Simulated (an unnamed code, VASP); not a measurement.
# SrB6: VASP beside the unnamed code, part 2 of 2

Wanted: the spread between two codes on one cell, functional and k mesh.

VASP 6.6.1 and the unnamed code.

So far: Set-up; the unnamed code: band structure, HSE06.

## (3) VASP: band structure, HSE06

Level of this step: HSE06; plane waves and PAW (Sr_sv, B) (VASP).

The same cell, functional, mesh and smearing now go to VASP, with its own data sets and cutoff.

Lines of VASP's logs that name or quote its potential files are left out.

Input file INCAR:

```
SYSTEM = SrB6
PREC = Accurate
ENCUT = 420
EDIFF = 1E-06
NELM = 100
ISMEAR = 0
SIGMA = 0.02
LREAL = .FALSE.
ALGO = Normal
LHFCALC = .TRUE.
AEXX = 0.25
GGA = PE
HFSCREEN = 0.2
LASPH = .TRUE.
NBANDS = 21
PRECFOCK = Fast
LORBIT = 11
LWAVE = .FALSE.
LCHARG = .FALSE.
KPAR = 2
```

Input file POSCAR:

```
SrB6
1.0
    4.1902060500      0.0000000000      0.0000000000
    0.0000000000      4.1902060500      0.0000000000
    0.0000000000      0.0000000000      4.1902060500
Sr B
1 6
Direct
    0.0000000000      0.0000000000      0.0000000000
    0.2031388100      0.5000000000      0.5000000000
    0.5000000000      0.5000000000      0.7968611900
    0.5000000000      0.5000000000      0.2031388100
    0.5000000000      0.2031388100      0.5000000000
    0.5000000000      0.7968611900      0.5000000000
    0.7968611900      0.5000000000      0.5000000000
```

Input file KPOINTS:

```
Automatic mesh
0
Gamma
3 3 3
0 0 0
```

Input file KPOINTS_OPT:

```
Line mode
6
Line-mode
Reciprocal
  0.00000000   0.00000000   0.00000000 GAMMA
  0.00000000   0.50000000   0.00000000 X

  0.00000000   0.50000000   0.00000000 X
  0.50000000   0.50000000   0.00000000 M

  0.50000000   0.50000000   0.00000000 M
  0.00000000   0.00000000   0.00000000 GAMMA

  0.00000000   0.00000000   0.00000000 GAMMA
  0.50000000   0.50000000   0.50000000 R

  0.50000000   0.50000000   0.50000000 R
  0.00000000   0.50000000   0.00000000 X

  0.50000000   0.50000000   0.00000000 M
  0.50000000   0.50000000   0.50000000 R
```

PAW data sets: Sr_sv and B (PBE family, release 64).

Command:

```bash
$ mpirun -np 8 vasp_std
```

Numbers of over 12 decimals in the logs are rounded to 6 here.

What it wrote:

```text
[banner, memory and clock lines left out]
running    8 mpi-ranks, on    1 nodes
 distrk:  each k-point on    4 cores,    2 groups
 distr:  one band on    1 cores,    4 groups

 POSCAR found type information on POSCAR SrB
 POSCAR found :  2 types and       7 ions
|                                                                             |
|           W    W    AA    RRRRR   N    N  II  N    N   GGGG   !!!           |
|           W    W   A  A   R    R  NN   N  II  NN   N  G    G  !!!           |
|           W    W  A    A  R    R  N N  N  II  N N  N  G       !!!           |
|           W WW W  AAAAAA  RRRRR   N  N N  II  N  N N  G  GGG   !            |
|           WW  WW  A    A  R   R   N   NN  II  N   NN  G    G                |
|           W    W  A    A  R    R  N    N  II  N    N   GGGG   !!!           |
|                                                                             |
|     For optimal performance we recommend to set                             |
|       NCORE = 2 up to number-of-cores-per-socket                            |
|     NCORE specifies how many cores store one orbital (NPAR=cpu/NCORE).      |
|     This setting can greatly improve the performance of VASP for DFT.       |
|     The default, NCORE=1 might be grossly inefficient on modern             |
|     multi-core architectures or massively parallel machines. Do your        |
|     Unfortunately you need to use the default for GW and RPA                |
|     calculations (for HF NCORE is supported but not extensively tested      |
|     yet).                                                                   |
|                                                                             |

 LDA part: xc-table for (Slater+PW92), standard interpolation
|                                                                             |
|           W    W    AA    RRRRR   N    N  II  N    N   GGGG   !!!           |
|           W    W   A  A   R    R  NN   N  II  NN   N  G    G  !!!           |
|           W    W  A    A  R    R  N N  N  II  N N  N  G       !!!           |
|           W WW W  AAAAAA  RRRRR   N  N N  II  N  N N  G  GGG   !            |
|           WW  WW  A    A  R   R   N   NN  II  N   NN  G    G                |
|           W    W  A    A  R    R  N    N  II  N    N   GGGG   !!!           |
|                                                                             |
|     The number of bands has been changed from the values supplied in        |
|     The orbitals not found in the WAVECAR file will be initialized with     |
|     random numbers, which is usually adequate. For correlated               |
|     calculations, however, you should redo the groundstate calculation.     |
|     I found NBANDS = 21. Now, NBANDS = 24.                                  |
|                                                                             |

 found WAVECAR, reading the header
  number of bands has changed, file:    21 present:    24
  trying to continue reading WAVECAR, but it might fail
 POSCAR, INCAR and KPOINTS ok, starting setup
 FFT: planning ... GRIDC
 FFT: planning ... GRID_SOFT
 FFT: planning ... GRID
 reading WAVECAR
 random initialization beyond band           21
 the WAVECAR file was read successfully
 initial charge from wavefunction
 entering main loop
       N       E                     dE             d eps       ncg     rms          rms(c)
DAV:   1    -0.493619185882E+02   -0.49362E+02   -0.60111E-01   192   0.545E+00    0.222E+00
DAV:   2    -0.493705225272E+02   -0.86039E-02   -0.65863E-02   240   0.181E+00    0.158E+00
DAV:   3    -0.493684843674E+02    0.20382E-02   -0.33541E-03   240   0.337E-01    0.862E-01
DAV:   4    -0.493679146729E+02    0.56969E-03   -0.96711E-04   248   0.160E-01    0.429E-01
DAV:   5    -0.493677742568E+02    0.14042E-03   -0.19657E-04   280   0.785E-02    0.220E-01
DAV:   6    -0.493677314564E+02    0.42800E-04   -0.40892E-05   280   0.364E-02    0.121E-01
DAV:   7    -0.493677184243E+02    0.13032E-04   -0.98667E-06   264   0.194E-02    0.692E-02
DAV:   8    -0.493677146111E+02    0.38132E-05   -0.27906E-06   224   0.110E-02    0.402E-02
DAV:   9    -0.493677135355E+02    0.10756E-05   -0.79846E-07   176   0.638E-03    0.238E-02
DAV:  10    -0.493677133554E+02    0.18005E-06   -0.39795E-07   160   0.432E-03
   1 F= -.49367713E+02 E0= -.49367713E+02  d E =-.291081E-46
 Start KPOINTS_OPT (optional k-point list driver)
k-point batch [1-4\36]
       N       E                     dE             ncg
DAV:   1    -0.252710355145E+03   -0.77246E+03      192
DAV:   2    -0.705757916430E+03   -0.45305E+03      248
DAV:   3    -0.742170544603E+03   -0.36413E+02      272
DAV:   4    -0.742922850768E+03   -0.75231E+00      256
DAV:   5    -0.742941003127E+03   -0.18152E-01      264
DAV:   6    -0.742941361201E+03   -0.35807E-03      256
DAV:   7    -0.742941367510E+03   -0.63091E-05      232
DAV:   8    -0.742941367583E+03   -0.73393E-07      176
[...]
k-point batch [33-36\36]
       N       E                     dE             ncg
DAV:   1    -0.284118895307E+03   -0.39589E+04      192
DAV:   2    -0.727676235342E+03   -0.44356E+03      248
DAV:   3    -0.760228666546E+03   -0.32552E+02      320
DAV:   4    -0.760964052621E+03   -0.73539E+00      288
DAV:   5    -0.760976401930E+03   -0.12349E-01      280
DAV:   6    -0.760976559669E+03   -0.15774E-03      272
DAV:   7    -0.760976561352E+03   -0.16835E-05      232
DAV:   8    -0.760976561370E+03   -0.18118E-07      208
```

From OUTCAR (step 3):

```text
ion  position               nearest neighbor table
   1  0.000  0.000  0.000-   2 3.08   3 3.08   4 3.08   5 3.08   6 3.08   7 3.08   2 3.08   5 3.08
                             6 3.08   7 3.08   2 3.08   3 3.08   4 3.08   7 3.08   2 3.08   7 3.08
   2  0.203  0.500  0.500-   7 1.70   4 1.76   5 1.76   6 1.76   3 1.76   1 3.08   1 3.08   1 3.08
                             1 3.08
   3  0.500  0.500  0.797-   4 1.70   2 1.76   5 1.76   6 1.76   7 1.76   1 3.08   1 3.08   1 3.08
                             1 3.08
   4  0.500  0.500  0.203-   3 1.70   2 1.76   5 1.76   6 1.76   7 1.76   1 3.08   1 3.08   1 3.08
                             1 3.08
   5  0.500  0.203  0.500-   6 1.70   3 1.76   4 1.76   2 1.76   7 1.76   1 3.08   1 3.08   1 3.08
                             1 3.08
   6  0.500  0.797  0.500-   5 1.70   3 1.76   4 1.76   2 1.76   7 1.76   1 3.08   1 3.08   1 3.08
                             1 3.08
   7  0.797  0.500  0.500-   2 1.70   3 1.76   4 1.76   5 1.76   6 1.76   1 3.08   1 3.08   1 3.08
                             1 3.08

  LATTYP: Found a simple cubic cell.
 ALAT       =     4.1902060500

 Subroutine GETGRP returns: Found 48 space group operations
 (whereof 48 operations were pure point group operations)

The static configuration has the point symmetry O_h .

 Found      4 irreducible k-points:

   k-points           NKPTS =      4   k-points in BZ     NKDIM =     27   number of bands    NBANDS=     24

   dimension x,y,z NGX =    28 NGY =   28 NGZ =   28
   dimension x,y,z NGXF=    56 NGYF=   56 NGZF=   56

   ENCUT  =  420.0 eV  30.87 Ry    5.56 a.u.   7.00  7.00  7.00*2*pi/ulx,y,z

   NELECT =      28.0000    total number of electrons

 k-points in reciprocal lattice and weights: Automatic mesh
   0.00000000  0.00000000  0.00000000       0.037
   0.33333333  0.00000000  0.00000000       0.222
   0.33333333  0.33333333  0.00000000       0.444
   0.33333333  0.33333333  0.33333333       0.296

  exchange ACFDT corr.  =         0.00000000  see jH, gK, PRB 81, 115126

 average (electrostatic) potential at core
       1 -31.9423       2 -23.7057       3 -23.7057       4 -23.7057       5 -23.7057
       6 -23.7057       7 -23.7057

 E-fermi :   4.2224

 k-point     1 :       0.0000    0.0000    0.0000
  band No.  band energies     occupation
    ...
     10      -1.9307      2.00000
     11      -1.9307      2.00000
     12       3.7355      2.00000
     13       3.7355      2.00000
     14       3.7355      2.00000
     15       7.6614      0.00000
     16       7.6614      0.00000
     17       7.6614      0.00000
     18       9.0404      0.00000
     19       9.0404      0.00000
    ...

 k-point     2 :       0.3333    0.0000    0.0000
  band No.  band energies     occupation
    ...
     10      -1.6272      2.00000
     11       1.2227      2.00000
     12       2.1274      2.00000
     13       2.1274      2.00000
     14       4.0212      2.00000
     15       5.0497      0.00000
     16       8.6553      0.00000
     17       8.6553      0.00000
     18       9.5520      0.00000
     19      10.4488      0.00000
    ...

 k-point     3 :       0.3333    0.3333    0.0000
  band No.  band energies     occupation
    ...
     10       0.0399      2.00000
     11       1.3338      2.00000
     12       1.5870      2.00000
     13       1.6025      2.00000
     14       2.1823      2.00000
     15       7.2888      0.00000
     16       7.4740      0.00000
     17      10.4247      0.00000
     18      10.9399      0.00000
     19      11.6067      0.00000
    ...

  energy-cutoff  :      420.00
  volume of cell :       73.57
      direct lattice vectors                 reciprocal lattice vectors
     4.190206050  0.000000000  0.000000000     0.238651748  0.000000000  0.000000000
     0.000000000  4.190206050  0.000000000     0.000000000  0.238651748  0.000000000
     0.000000000  0.000000000  4.190206050     0.000000000  0.000000000  0.238651748

 POSITION                                       TOTAL-FORCE (eV/Angst)
 -----------------------------------------------------------------------------------
      0.00000      0.00000      0.00000         0.000000      0.000000     -0.000000
      0.85119      2.09510      2.09510         0.481315     -0.000000     -0.000000
      2.09510      2.09510      3.33901         0.000000     -0.000000     -0.481315
      2.09510      2.09510      0.85119        -0.000000     -0.000000      0.481315
      2.09510      0.85119      2.09510         0.000000      0.481315     -0.000000
      2.09510      3.33901      2.09510         0.000000     -0.481315      0.000000
      3.33901      2.09510      2.09510        -0.481315     -0.000000      0.000000
 -----------------------------------------------------------------------------------
    total drift:                                0.000000     -0.000001     -0.000001

  FREE ENERGIE OF THE ION-ELECTRON SYSTEM (eV)
  ---------------------------------------------------
  free  energy   TOTEN  =       -49.3677133554 eV

  energy  without entropy=      -49.3677133554  energy(sigma->0) =      -49.36771336

 total charge
# of ion       s       p       d       tot
------------------------------------------
    1        1.997   5.828   0.193   8.017
    2        0.698   1.348   0.000   2.046
    3        0.698   1.348   0.000   2.046
    4        0.698   1.348   0.000   2.046
    5        0.698   1.348   0.000   2.046
    6        0.698   1.348   0.000   2.046
    7        0.698   1.348   0.000   2.046
--------------------------------------------------
tot          6.187  13.914   0.193  20.294

[... 1 further part left out ...]
```

## (4) Side by side

Known differences besides the PAW data sets themselves: exact exchange at q = 0 is treated differently, which shows on coarse meshes; VASP keeps PBE cores, the unnamed code makes them for the functional; VASP takes a coarser grid for exact exchange (PRECFOCK = Fast). Total energies have different zeros and are not compared.

Compared:

```
                     quantity  unnamed  VASP  difference
gap over the path points (eV)   0.438  0.426      +0.011
```

Forces (eV/Å; atoms numbered as in POSCAR):

```
atom       unnamed x, y, z          VASP x, y, z
 Sr1   0.000, 0.000, 0.000   0.000, 0.000, 0.000
  B2   0.501, 0.000, 0.000   0.481, 0.000, 0.000
  B3  0.000, 0.000, -0.501  0.000, 0.000, -0.481
  B4   0.000, 0.000, 0.501   0.000, 0.000, 0.481
  B5   0.000, 0.501, 0.000   0.000, 0.481, 0.000
  B6  0.000, -0.501, 0.000  0.000, -0.481, 0.000
  B7  -0.501, 0.000, 0.000  -0.481, 0.000, 0.000
```

Levels at points of the path, from each program's valence-band top (eV; 4 filled, then empty):

```
k (reciprocal lattice)                                 unnamed                                    VASP
     0.000 0.000 0.000  -6.06 -0.38 -0.38 -0.38 3.51 3.51 3.51  -6.06 -0.39 -0.39 -0.39 3.53 3.53 3.53
     0.000 0.300 0.000  -3.23 -1.84 -1.84 -0.14 1.13 4.56 4.56  -3.23 -1.84 -1.84 -0.15 1.13 4.56 4.56
     0.000 0.500 0.000   -2.38 -2.38 -2.05 0.00 0.44 4.39 4.39   -2.39 -2.39 -2.05 0.00 0.43 4.38 4.38
     0.300 0.500 0.000  -2.93 -2.77 -2.06 -1.80 2.59 4.16 6.72  -2.93 -2.78 -2.07 -1.80 2.59 4.16 6.70
     0.500 0.500 0.000  -2.96 -2.96 -1.71 -1.71 4.11 4.11 6.17  -2.97 -2.97 -1.71 -1.71 4.12 4.12 6.15
     0.200 0.200 0.000  -4.04 -2.25 -1.64 -0.81 2.92 3.04 5.62  -4.05 -2.25 -1.65 -0.81 2.91 3.04 5.62
     0.100 0.100 0.100  -5.25 -1.10 -1.10 -0.60 3.41 3.41 3.76  -5.25 -1.11 -1.11 -0.60 3.41 3.41 3.78
     0.400 0.400 0.400  -4.04 -1.80 -1.61 -1.61 6.36 6.78 6.78  -4.05 -1.80 -1.62 -1.62 6.36 6.77 6.77
     0.400 0.500 0.400  -4.05 -1.73 -1.60 -1.31 6.35 6.58 6.94  -4.06 -1.73 -1.60 -1.31 6.36 6.58 6.93
     0.100 0.500 0.100  -2.91 -2.77 -1.88 -0.72 1.16 4.55 5.05  -2.91 -2.77 -1.88 -0.72 1.15 4.54 5.04
```

The forces differ by 10 meV/Å r.m.s., which is 4.1 % of the r.m.s. force of 0.26 eV/Å (both taken over all components). Among the levels compared (up to four filled and three empty ones at each point), filled levels agree within 13 meV and empty ones within 34 meV.

## (5) Outcome

```yaml
difference_in_gap_over_the_path_points_band_structure_hse06: 0.011 eV
r_m_s_force_difference_band_structure_hse06: 4.1 % of the r.m.s. force
```

The r.m.s. force difference is 4.1 % of the r.m.s. force (band structure, HSE06), beyond the 3 % picked in this series as the mark of a large difference. How closely two codes agree says nothing of how well the functional describes the real material.

[Lines on the potential files, build, host, timing and source positions are cut from VASP's logs without a mark.]

[Logs are printed without paths, hosts, clocks, repeated set-up lines and the standing remarks that a program may print on its own settings, such as how far it seeks lower states.]

[Hosts, paths, dates, database ids (printed as entryN), source tags and the programs' standing remarks are cut or masked in the printed files.]
